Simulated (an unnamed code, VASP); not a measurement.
**Cross-check of La3TlC between VASP and the unnamed code**

One calculation is typed for both programs; each brings its own data sets. How far apart do they land? The cell is taken from a series of runs on this material, whose earlier steps may have relaxed, scaled, displaced or heated it; both programs get it as it stands.

Method: plane waves, with VASP 6.6.1 beside it; PBEsol, in the unnamed code.

### Step 1. The starting structure

Symmetry: P4mm, No. 99, tetragonal system. Conventional cell: a = 5.112 Å, b = 5.112 Å, c = 5.268 Å, α = 90.00°, β = 90.00°, γ = 90.00°. Nearest to La lie 2 C at 2.41 to 2.86 Å and 4 Tl at 3.61 Å. Nearest to La lie 2 C at 2.57 Å and 8 La at 3.61 to 3.67 Å and 4 Tl at 3.66 to 3.68 Å. Nearest to Tl lie 12 La at 3.61 to 3.68 Å. Nearest to C lie 6 La at 2.41 to 2.86 Å. Farther neighbours are not listed.

### Step 2. The unnamed code: relaxation of cell and atoms, PBEsol, pair 1

The unnamed code runs on its PAW soft_1 files.

The relaxed volume is the usual yardstick between codes: in a stiff, nearly cubic crystal its relative difference is about their pressure difference at one cell divided by the bulk modulus.

input.yaml

```yaml
crystal:
  lattice:
    - [5.1115046796, 0.0, 0.0]
    - [0.0, 5.1115046796, 0.0]
    - [0.0, 0.0, 5.2678262336]
  atoms:
    - { symbol: La, position: [0.5, 0.5, 0.9960926654] }
    - { symbol: La, position: [0.0, 0.5, 0.4959690866] }
    - { symbol: La, position: [0.5, 0.0, 0.4959690866] }
    - { symbol: Tl, position: [0.0, 0.0, 0.9974438951] }
    - { symbol: C, position: [0.5, 0.5, 0.5394067118] }
kpoints:
  mp_grid: { grid: [8, 8, 8] }
hamiltonian:
  xc: pbesol
  pseudopotentials: { kind: paw, paw: { folder: soft_1 }, xc_functional: pbe }
scf:
  occupations: { method: methfessel_paxton, width: 0.2 }
output:
  forces: true
  stress: true
  eigenvalues: true
relax:
  adjacent_minimum: "off"
  f_tol: 0.001
  max_steps: 60
  cell: { stress_tol: 0.01 }
```

On the command line:

```console
$ dft run input.yaml --threads 4 --pin off --max-ram 10240MiB --backend cpu --events-out ev --progress --plain --runs-dir out
```

Numbers of over 12 decimals in the logs are rounded to 6 here.

Output:

```text
Engine: dft, aarch64-unknown-linux-gnu
Pseudopotentials: kind: paw
Pseudopotential: La, paw, valence charge 11, recommended cutoff 420 eV (normal), soft_1/La.paw
Pseudopotential: Tl, paw, valence charge 13, recommended cutoff 420 eV (normal), soft_1/Tl.paw
Pseudopotential: C, paw, valence charge 4, recommended cutoff 420 eV (normal), soft_1/C.paw
Functional definition: PBEsol
  exchange = pbesol_x
  correlation = pbesol_c
Crystal: 5 atoms, lattice volume = 137.635 Å³
Basis set: ecut = 420 eV, 2657 PW (Γ), exchange–correlation on 72×72×72 points (8 copies of the dense FFT grid, shifted against one another)
Bands: 30, of which v1, the nominal top of the filled ones, is band 25 counted from 1 (24 counted from 0)
Symmetry: 8 space group operations
Space group: P4mm (ITA 99), of the structure as read, at distance tolerance 5.2e-5 Å
k-points: 75 of 512 (time reversal used)
Non-local potential: La, projectors of the file, l = 0: 3, l = 1: 2, l = 2: 2, l = 3: 3
Non-local potential: Tl, projectors of the file, l = 0: 2, l = 1: 2, l = 2: 2, l = 3: 1
Non-local potential: C, projectors of the file, l = 0: 2, l = 1: 2, l = 2: 1
PAW form: soft (Blöchl's): semilocal exchange-correlation on the pseudo side does not see the compensation charge
PAW frozen core: La, regenerated for the run's functional, and the local potential with it (the file was generated under x = pbe(κ = 0.804, μ = 0.219515), c = pbe(β = 0.066725))
PAW frozen core: Tl, regenerated for the run's functional, and the local potential with it (the file was generated under x = pbe(κ = 0.804, μ = 0.219515), c = pbe(β = 0.066725))
PAW frozen core: C, regenerated for the run's functional, and the local potential with it (the file was generated under x = pbe(κ = 0.804, μ = 0.219515), c = pbe(β = 0.066725))
PAW one-centre angular grid: La, 590 points (default); XC on 64 Gauss nodes
PAW one-centre angular grid: Tl, 590 points (default); XC on 64 Gauss nodes
PAW one-centre angular grid: C, 110 points (default); XC on 64 Gauss nodes
Initial density: superposition of atomic densities (chi_scale 0.1, normalization cell, long waves kept (reshape's long-wave potential 0.00 eV rms))
Initial wavefunctions: pseudopotential atomic-orbital guess
Functional: x = pbesol(κ = 0.804, μ = 0.123457), c = pbesol(β = 0.046)
SCF iter   1: F=—  HF=-30032.624979 eV  |F-HF|=—  |Δ(HF+E_count)|=         —  Δρ=5.20e-2  dr2=1.14e1  ethr=3.10e-3  ⟨swp⟩=4.8  Hψ=9687  notcnv=0
preconditioner: auto → Kerker (q_TF=auto, 2.305 Å⁻¹)  [metal: Δε(μ)=0.023 eV  Ē_g=10.718 eV  σ=0.200 eV  W_gap=0.10  n_scr=26 (ndim 8)  ℏωp=21.0 eV  f_vac=0.000  D(μ)=5.12/eV (n_scr^D=32)]
SCF iter   2: F=—  HF=-30030.618446 eV  |F-HF|=—  |Δ(HF+E_count)|=    2.01e0  S|Δr|=    0.00e0  Δρ=2.08e-2  dr2=1.47e0  ethr=3.10e-3  ⟨swp⟩=3.4  Hψ=4604  notcnv=0  defer=5
SCF iter   3: F=—  HF=-30030.312006 eV  |F-HF|=—  |Δ(HF+E_count)|=   3.06e-1  S|Δr|=    0.00e0  Δρ=9.68e-3  dr2=3.13e-1  ethr=2.95e-3  ⟨swp⟩=2.8  Hψ=3743  notcnv=0  defer=5
SCF iter   4: F=—  HF=-30030.240030 eV  |F-HF|=—  |Δ(HF+E_count)|=   7.20e-2  S|Δr|=    0.00e0  Δρ=2.37e-3  dr2=8.20e-3  ethr=6.26e-4  ⟨swp⟩=2.3  Hψ=3085  notcnv=0  defer=5
SCF iter   5: F=—  HF=-30030.239587 eV  |F-HF|=—  |Δ(HF+E_count)|=   4.43e-4  S|Δr|=    0.00e0  Δρ=7.44e-4  dr2=1.13e-3  ethr=1.64e-5  ⟨swp⟩=2.5  Hψ=4212  notcnv=0  defer=5
SCF iter   6: F=—  HF=-30030.239477 eV  |F-HF|=—  |Δ(HF+E_count)|=   1.10e-4  S|Δr|=    0.00e0  Δρ=1.51e-4  dr2=4.43e-5  ethr=2.26e-6  ⟨swp⟩=2.1  Hψ=3471  notcnv=0  defer=5
SCF iter   7: F=—  HF=-30030.239481 eV  |F-HF|=—  |Δ(HF+E_count)|=   3.72e-6  S|Δr|=    0.00e0  Δρ=4.21e-5  dr2=3.88e-6  ethr=8.85e-8  ⟨swp⟩=2.2  Hψ=3922  notcnv=0  defer=5
SCF iter   8: F=—  HF=-30030.239480 eV  |F-HF|=—  |Δ(HF+E_count)|=   5.80e-7  S|Δr|=    0.00e0  Δρ=1.07e-5  dr2=2.98e-7  ethr=7.77e-9  ⟨swp⟩=2.0  Hψ=2895  notcnv=0  defer=5
SCF iter   9: F=-30030.239480 eV  HF=-30030.239480 eV  |F-HF|=7.22e-9  |Δ(HF+E_count)|=   2.14e-8  S|Δr|=    0.00e0  Δρ=2.77e-6  dr2=1.69e-8  ethr=2.00e-10  ⟨swp⟩=11.0  Hψ=13869  notcnv=0
SCF 1 converged in 9 iterations: F = -30030.239480 eV  dr2 = 1.69e-8
  greatest PAW one-centre occupation: 0.971 electrons in one spin orbital (limit 2), on the La atom at site 0 (counted from 0), in its partial waves of l = 0
relax step   1: F+E_penalty+E_count = -30030.23948017 eV  Δ(F+E_penalty+E_count) = +0.000e0 eV  max|allowed force component| = 1.420e-3 eV/Å  Δτ_max = 0.0000 Å  P = -0.000 GPa  Ω = 137.635 Å³  (9 SCF iters, dr2 threshold 1.00e-7 eV, accepted)
[...]
relax step   3: F+E_penalty+E_count = -30030.23948153 eV  Δ(F+E_penalty+E_count) = +5.832e-8 eV  max|allowed force component| = 1.258e-3 eV/Å  Δτ_max = 0.0003 Å  P = +0.001 GPa  Ω = 137.634 Å³  energy of the carried Pulay correction = +1.491e-7 eV  (6 SCF iters, dr2 threshold 1.47e-10 eV, rejected (line search))
[...]
relax step   4: F+E_penalty+E_count = -30030.23948202 eV  Δ(F+E_penalty+E_count) = -4.283e-7 eV  max|allowed force component| = 7.317e-4 eV/Å  Δτ_max = 0.0001 Å  P = -0.000 GPa  Ω = 137.633 Å³  energy of the carried Pulay correction = +2.940e-7 eV  (7 SCF iters, accepted)
[...]
relax step   5: F+E_penalty+E_count = -30030.23948256 eV  Δ(F+E_penalty+E_count) = -5.405e-7 eV  max|allowed force component| = 7.296e-4 eV/Å  Δτ_max = 0.0000 Å  P = -0.000 GPa  Ω = 137.633 Å³  stress off target by 7.61e-4 GPa  SCF on the basis re-selected at this cell (its energy is not comparable with the rows above)  (6 SCF iters)
basis re-selected at this cell: Δ(F+E_penalty+E_count) = -5.405e-7 eV, ΔP = -0.000 GPa vs the last step (what re-selecting the basis moved, of the pressure what is left beyond the Pulay correction that the steps carried, after the strain that the cell walked since its last selection, with what the two solves' SCF thresholds leave and, on support functions, any second-order correction that the steps lacked; it is no m [...]
SCF converged after 6 iterations
Stability not checked: this state was not tested for a lower state beside it, because cold or Methfessel-Paxton smearing, or corrected tetrahedra, fill the levels in a way that the test cannot read (fill_not_monotonic; see scf.lower_state_search)
Free energy (F): -30030.239483 eV
Harris-Foulkes:  -30030.239483 eV  (|F-HF|=7.28e-12)
Internal energy: -30030.243951 eV  (E = F + TS)
E sigma→0 (E₀):  -30030.240600 eV
Entropy (-TS):   0.004468 eV (0.894 meV/atom)
Fermi energy:    11.243596 eV
Step filling:    the computed levels leave a gap of 0.0025 eV = 0.0 smearing widths at the electron count; against every level under it full and every level over it empty, smearing changes F+E_penalty+E_count by -0.716 meV and its σ→0 estimate by -1.833 meV
--- Per-component energies (eV) ---
  E_band       = -72.123137
  E_kinetic    = 911.575455
  E_local      = -1830.887061  (includes V_loc(G=0)·N_el)
  E_nonlocal   = 606.992385
  E_hartree    = 664.628009
  E_xc         = -656.288412
  E_vxc        = -615.235104  (∫ρ·V_xc dr)
  E_paw        = -26122.336013  (= ΣΔE_a)
  E_vpaw       = -473.824794  (= ΣTr[D̂ρ^β])
  E_aug_tail   = -0.000031  (compensation charges beyond the density's cutoff)
  E_ewald      = -3604.494824
  E_core_change = 0.566542  (= ΣΔE_core)
  E_smearing   = 0.004468  (= −TS)
  E_closure    = 0.000000  (closes the sum)
  Σ components = -30030.239483   (vs F -30030.239483, Δ=0.00e0)
--- Forces (eV/Å), atoms counted from 1 ---
  atom   1  La    -0.00000000    -0.00000000    -0.00053274
  atom   2  La     0.00000000    -0.00000000     0.00001498
  atom   3  La    -0.00000000    -0.00000000     0.00001498
  atom   4  Tl     0.00000000    -0.00000000    -0.00022700
  atom   5  C     -0.00000000    -0.00000000     0.00072958
  max |Σ_I F_I| component: 2.04e-7 eV/Å
--- Stress (GPa, compression-positive) ---
       -0.000108       0.000000      -0.000000
        0.000000      -0.000108       0.000000
       -0.000000       0.000000      -0.000761
  P = ⅓ Tr σ = -0.0003 GPa (-0.003 kbar)
--- Band table (eV; the first three rows and the last of 75) ---
  k-point 0: bands = [... 21 lower, 10.6448, 10.7060, 10.7832, 11.0696, 11.6607, 11.6607, 12.2041, 12.3391, ... 1 higher]
  k-point 1: bands = [... 21 lower, 10.4300, 10.7150, 10.7296, 10.9132, 11.6224, 11.6224, 12.0327, 12.3249, ... 1 higher]
  k-point 2: bands = [... 21 lower, 10.3962, 10.3962, 10.7906, 11.2806, 11.4336, 11.4336, 12.0676, 12.4596, ... 1 higher]
  k-point 74: bands = [... 21 lower, 8.1308, 11.6475, 11.6475, 11.6565, 12.5036, 12.5036, 12.7615, 12.7615, ... 1 higher]
--- Relaxed structure (4 steps of the walk, 3 accepted, 1 SCFs on fresh bases) ---
  F+E_penalty+E_count = -30030.23948256 eV   max|allowed force component| = 7.296e-4 eV/Å   (the final SCF, on the basis selected at the relaxed cell)
  cell:  # Å, volume = 137.6334 Å³
    - [5.111075, 0, 0]
    - [0, 5.111075, 0.0]
    - [0, 0.0, 5.268648]
  atoms:
    - { symbol: La, position: [0.5, 0.5, 0.996099] }
    - { symbol: La, position: [0, 0.5, 0.495985] }
    - { symbol: La, position: [0.5, 0, 0.495985] }
    - { symbol: Tl, position: [0, 0, 0.997333] }
    - { symbol: C, position: [0.5, 0.5, 0.539479] }
```

Run time: 52 s. Hardware: 4 threads of Arm Neoverse V1, shared host; peak memory 0.61 GiB.

The column dr2 measures how far the density is from self-consistency, as an energy; F and HF (Harris–Foulkes) agree once it is small.

### Step 3. VASP: relaxation of cell and atoms, PBEsol, pair 1

The same cell, functional, mesh and smearing now go to VASP, with its own data sets.

Lines of VASP's logs that name or quote its potential files are left out.

INCAR

```
SYSTEM = La3TlC
PREC = Accurate
ENCUT = 600
EDIFF = 1E-07
NELM = 200
ISMEAR = 1
SIGMA = 0.2
LREAL = .FALSE.
ALGO = Normal
GGA = PS
NBANDS = 31
LASPH = .TRUE.
LORBIT = 11
LWAVE = .FALSE.
LCHARG = .FALSE.
ISIF = 3
IBRION = 2
NSW = 80
EDIFFG = -0.005
GGA_COMPAT = .FALSE.
NELMIN = 4
LMAXMIX = 6
KPAR = 2
```

POSCAR

```
La3TlC
1.0
    5.1115050000      0.0000000000      0.0000000000
    0.0000000000      5.1115050000      0.0000000000
    0.0000000000      0.0000000000      5.2678260000
La Tl C
3 1 1
Direct
    0.5000000000      0.5000000000      0.9960926955
    0.0000000000      0.5000000000      0.4959691152
    0.5000000000      0.0000000000      0.4959691152
    0.0000000000      0.0000000000      0.9974439171
    0.5000000000      0.5000000000      0.5394067686
```

KPOINTS

```
Automatic mesh
0
Gamma
8 8 8
0 0 0
```

The projector-augmented-wave data sets are La, Tl_d and C (PBE family, release 64).

On the command line:

```console
$ mpirun -np 2 vasp_std
```

Output:

```text
[banner, memory and clock lines left out]
running    2 mpi-ranks, on    1 nodes
 distrk:  each k-point on    1 cores,    2 groups
 distr:  one band on    1 cores,    1 groups

 POSCAR found type information on POSCAR LaTlC
 POSCAR found :  3 types and       5 ions
|                                                                             |
|               ----> ADVICE to this user running VASP <----                  |
|                                                                             |
|     You enforced a specific xc type in the INCAR file but a different       |
|     [... a line on the potential file left out ...]
|     I HOPE YOU KNOW WHAT YOU ARE DOING!                                     |
|                                                                             |

 LDA part: xc-table for (Slater+PW92), standard interpolation
 POSCAR, INCAR and KPOINTS ok, starting setup
 FFT: planning ... GRIDC
 FFT: planning ... GRID_SOFT
 FFT: planning ... GRID
 WAVECAR not read
 entering main loop
       N       E                     dE             d eps       ncg     rms          rms(c)
DAV:   1     0.648024301201E+03    0.64802E+03   -0.20113E+04  4650   0.256E+03
DAV:   2     0.159484486128E+03   -0.48854E+03   -0.47646E+03  6690   0.423E+02
DAV:   3    -0.754220888298E+01   -0.16703E+03   -0.16301E+03  7915   0.247E+02
DAV:   4    -0.325279787632E+02   -0.24986E+02   -0.24031E+02  8652   0.118E+02
DAV:   5    -0.347654499153E+02   -0.22375E+01   -0.21914E+01  9116   0.346E+01    0.108E+01
DAV:   6    -0.300896286766E+02    0.46758E+01   -0.44186E+01  7956   0.268E+01    0.596E+00
DAV:   7    -0.298489334799E+02    0.24070E+00   -0.57236E+00  9030   0.171E+01    0.239E+00
DAV:   8    -0.298046397263E+02    0.44294E-01   -0.36955E-01  7940   0.388E+00    0.835E-01
DAV:   9    -0.298030453514E+02    0.15944E-02   -0.44102E-02  9124   0.149E+00    0.315E-01
DAV:  10    -0.298028508870E+02    0.19446E-03   -0.73324E-03  9052   0.516E-01    0.124E-01
DAV:  11    -0.298028453923E+02    0.54947E-05   -0.10320E-03  8820   0.198E-01    0.514E-02
DAV:  12    -0.298028555090E+02   -0.10117E-04   -0.14655E-04  8844   0.892E-02    0.126E-02
DAV:  13    -0.298028573025E+02   -0.17935E-05   -0.18581E-05  8420   0.346E-02    0.529E-03
DAV:  14    -0.298028574300E+02   -0.12746E-06   -0.36761E-06  8500   0.129E-02    0.226E-03
DAV:  15    -0.298028575898E+02   -0.15986E-06   -0.76010E-07  6660   0.662E-03    0.131E-03
DAV:  16    -0.298028576542E+02   -0.64319E-07   -0.35191E-07  5692   0.460E-03
   1 F= -.29802858E+02 E0= -.29804398E+02  d E =-.298029E+02
 curvature:   0.00 expect dE= 0.000E+00 dE for cont linesearch  0.000E+00
 trial: gam= 0.00000 g(F)=  0.301E-05 g(S)=  0.152E-04 ort = 0.000E+00 (trialstep = 0.100E+01)
 search vector abs. value=  0.182E-04
 bond charge predicted
       N       E                     dE             d eps       ncg     rms          rms(c)
DAV:   1    -0.298030020073E+02   -0.14442E-03   -0.42661E-03  7437   0.576E-01    0.639E-02
DAV:   2    -0.298028851091E+02    0.11690E-03   -0.39515E-04  7836   0.186E-01    0.245E-02
DAV:   3    -0.298028612730E+02    0.23836E-04   -0.10911E-04  7453   0.869E-02    0.110E-02
DAV:   4    -0.298028620536E+02   -0.78061E-06   -0.83812E-06  8544   0.252E-02    0.597E-03
DAV:   5    -0.298028627833E+02   -0.72965E-06   -0.11343E-06  7596   0.794E-03    0.286E-03
DAV:   6    -0.298028633917E+02   -0.60845E-06   -0.34215E-07  5356   0.549E-03    0.911E-04
DAV:   7    -0.298028635982E+02   -0.20647E-06   -0.12365E-07  3874   0.603E-03    0.250E-04
DAV:   8    -0.298028636323E+02   -0.34044E-07   -0.78618E-08  3606   0.527E-03
   2 F= -.29802864E+02 E0= -.29804392E+02  d E =-.597810E-05
 trial-energy change:   -0.000006  1 .order   -0.000007   -0.000018    0.000004
 step:   0.7604(harm=  0.8060)  dis= 0.00012  next Energy=   -29.802864 (dE=-0.652E-05)
 reached required accuracy - stopping structural energy minimisation
```

From OUTCAR (step 3):

```text
ion  position               nearest neighbor table
   1  0.500  0.500  0.996-   5 2.41   5 2.86   4 3.61   4 3.61   4 3.61   4 3.61   2 3.67   2 3.67
                             3 3.67   3 3.67   2 3.67   3 3.67   2 3.67   3 3.67
   2  0.000  0.500  0.496-   5 2.57   5 2.57   3 3.61   3 3.61   3 3.61   3 3.61   4 3.66   4 3.66
                             1 3.67   1 3.67   1 3.67   1 3.67   4 3.68   4 3.68
   3  0.500  0.000  0.496-   5 2.57   5 2.57   2 3.61   2 3.61   2 3.61   2 3.61   4 3.66   4 3.66
                             1 3.67   1 3.67   1 3.67   1 3.67   4 3.68   4 3.68
   4  0.000  0.000  0.997-   1 3.61   1 3.61   1 3.61   1 3.61   2 3.66   3 3.66   3 3.66   2 3.66
                             2 3.68   3 3.68   3 3.68   2 3.68
   5  0.500  0.500  0.539-   1 2.41   2 2.57   3 2.57   3 2.57   2 2.57   1 2.86

  LATTYP: Found a simple tetragonal cell.
 ALAT       =     5.1115050000
 C/A-ratio  =     1.0305821867

 Subroutine GETGRP returns: Found  8 space group operations
 (whereof  8 operations were pure point group operations)

The static configuration has the point symmetry C_4v.

 Found     75 irreducible k-points:

   k-points           NKPTS =     75   k-points in BZ     NKDIM =     75   number of bands    NBANDS=     31

   dimension x,y,z NGX =    42 NGY =   42 NGZ =   42
   dimension x,y,z NGXF=    84 NGYF=   84 NGZF=   84

   ENCUT  =  600.0 eV  44.10 Ry    6.64 a.u.  10.21 10.21 10.52*2*pi/ulx,y,z

   NELECT =      50.0000    total number of electrons

 k-points in reciprocal lattice and weights: Automatic mesh
   0.00000000  0.00000000  0.00000000       0.002
   0.12500000  0.00000000  0.00000000       0.008
   0.25000000  0.00000000  0.00000000       0.008
   0.37500000  0.00000000  0.00000000       0.008
   0.50000000  0.00000000  0.00000000       0.004
   0.12500000  0.12500000  0.00000000       0.008
   0.25000000  0.12500000  0.00000000       0.016
   0.37500000  0.12500000  0.00000000       0.016
   0.50000000  0.12500000  0.00000000       0.008
[...]
0.50000000  0.37500000  0.50000000       0.008
   0.50000000  0.50000000  0.50000000       0.002

 average (electrostatic) potential at core
       1 -95.8117       2 -95.8335       3 -95.8335       4 -80.9431       5 -45.9268

 E-fermi :   7.7514

 k-point     1 :       0.0000    0.0000    0.0000
  band No.  band energies     occupation
    ...
     21       6.8124      2.00000
     22       7.1501      2.00018
     23       7.2079      2.00083
     24       7.2884      2.00508
     25       7.5908      1.98154
     26       8.1844     -0.00904
     27       8.1844     -0.00904
     28       8.7357     -0.00000
     29       8.8771     -0.00000
     30       8.8771     -0.00000
    ...

 k-point     2 :       0.1250    0.0000    0.0000
  band No.  band energies     occupation
    ...
     21       6.7976      2.00000
     22       7.0611      2.00001
     23       7.2609      2.00286
     24       7.3301      2.01117
     25       7.6200      1.88770
     26       7.8760      0.13981
     27       8.1940     -0.00757
     28       8.6164     -0.00000
     29       8.7377     -0.00000
     30       8.8133     -0.00000
    ...

 k-point     3 :       0.2500    0.0000    0.0000
  band No.  band energies     occupation
    ...
     22       6.7911      2.00000
     23       7.2830      2.00456
     24       7.3433      2.01401
     25       7.6042      1.94361
     26       7.7331      1.15365
     27       8.0822     -0.04117
     28       8.6337     -0.00000
     29       8.9057     -0.00000
     30       8.9322     -0.00000
     31       9.5152     -0.00000

  Total        0.0090977      0.0090977      0.0094545      0.0000000      0.0000000      0.0000000
  in kB        0.1059698      0.1059698      0.1101257      0.0000000      0.0000000      0.0000000
  external PRESSURE =       0.1073551 kB  Pullay stress =       0.0000000 kB

  energy-cutoff  :      600.00
  volume of cell :      137.55
      direct lattice vectors                 reciprocal lattice vectors
     5.110156685  0.000000000  0.000000000     0.195688716  0.000000000  0.000000000
     0.000000000  5.110156685  0.000000000     0.000000000  0.195688716 -0.000000000
     0.000000000  0.000000000  5.267362517     0.000000000 -0.000000000  0.189848334

 POSITION                                       TOTAL-FORCE (eV/Angst)
 -----------------------------------------------------------------------------------
      2.55508      2.55508      5.24682        -0.000000      0.000000      0.001656
      0.00000      2.55508      2.61260        -0.000000      0.000000      0.000923
      2.55508      5.11016      2.61260        -0.000000      0.000000      0.000923
      5.11016      5.11016      5.25387         0.000000     -0.000000     -0.000656
      2.55508      2.55508      2.84094        -0.000000     -0.000000     -0.002845
 -----------------------------------------------------------------------------------
    total drift:                                0.000000     -0.000000     -0.000141

  FREE ENERGIE OF THE ION-ELECTRON SYSTEM (eV)
  ---------------------------------------------------
  free  energy   TOTEN  =       -29.8028636323 eV

  energy  without entropy=      -29.8074495909  energy(sigma->0) =      -29.80439229

 reached required accuracy - stopping structural energy minimisation

 total charge
# of ion       s       p       d       f       tot
--------------------------------------------------
    1        2.060   5.606   0.812   0.146   8.623
    2        2.061   5.601   0.812   0.149   8.622
    3        2.061   5.601   0.812   0.149   8.622
    4        1.033   0.673   9.580   0.000  11.285
    5        0.908   1.390   0.000   0.000   2.298
--------------------------------------------------
tot          8.122  18.871  12.015   0.443  39.451

[... 3 further parts left out ...]
```

[end of part 1 of 2]

[Lines on the potential files, build, host, timing and source positions are cut from VASP's logs without a mark.]

[Logs are printed without paths, hosts, clocks, repeated set-up lines and the standing remarks that a program may print on its own settings, such as how far it seeks lower states.]

[Hosts, paths, dates, database ids (printed as entryN), source tags and the programs' standing remarks are cut or masked in the printed files.]

[VASP runs that did not converge can be left out without a line of their own.]
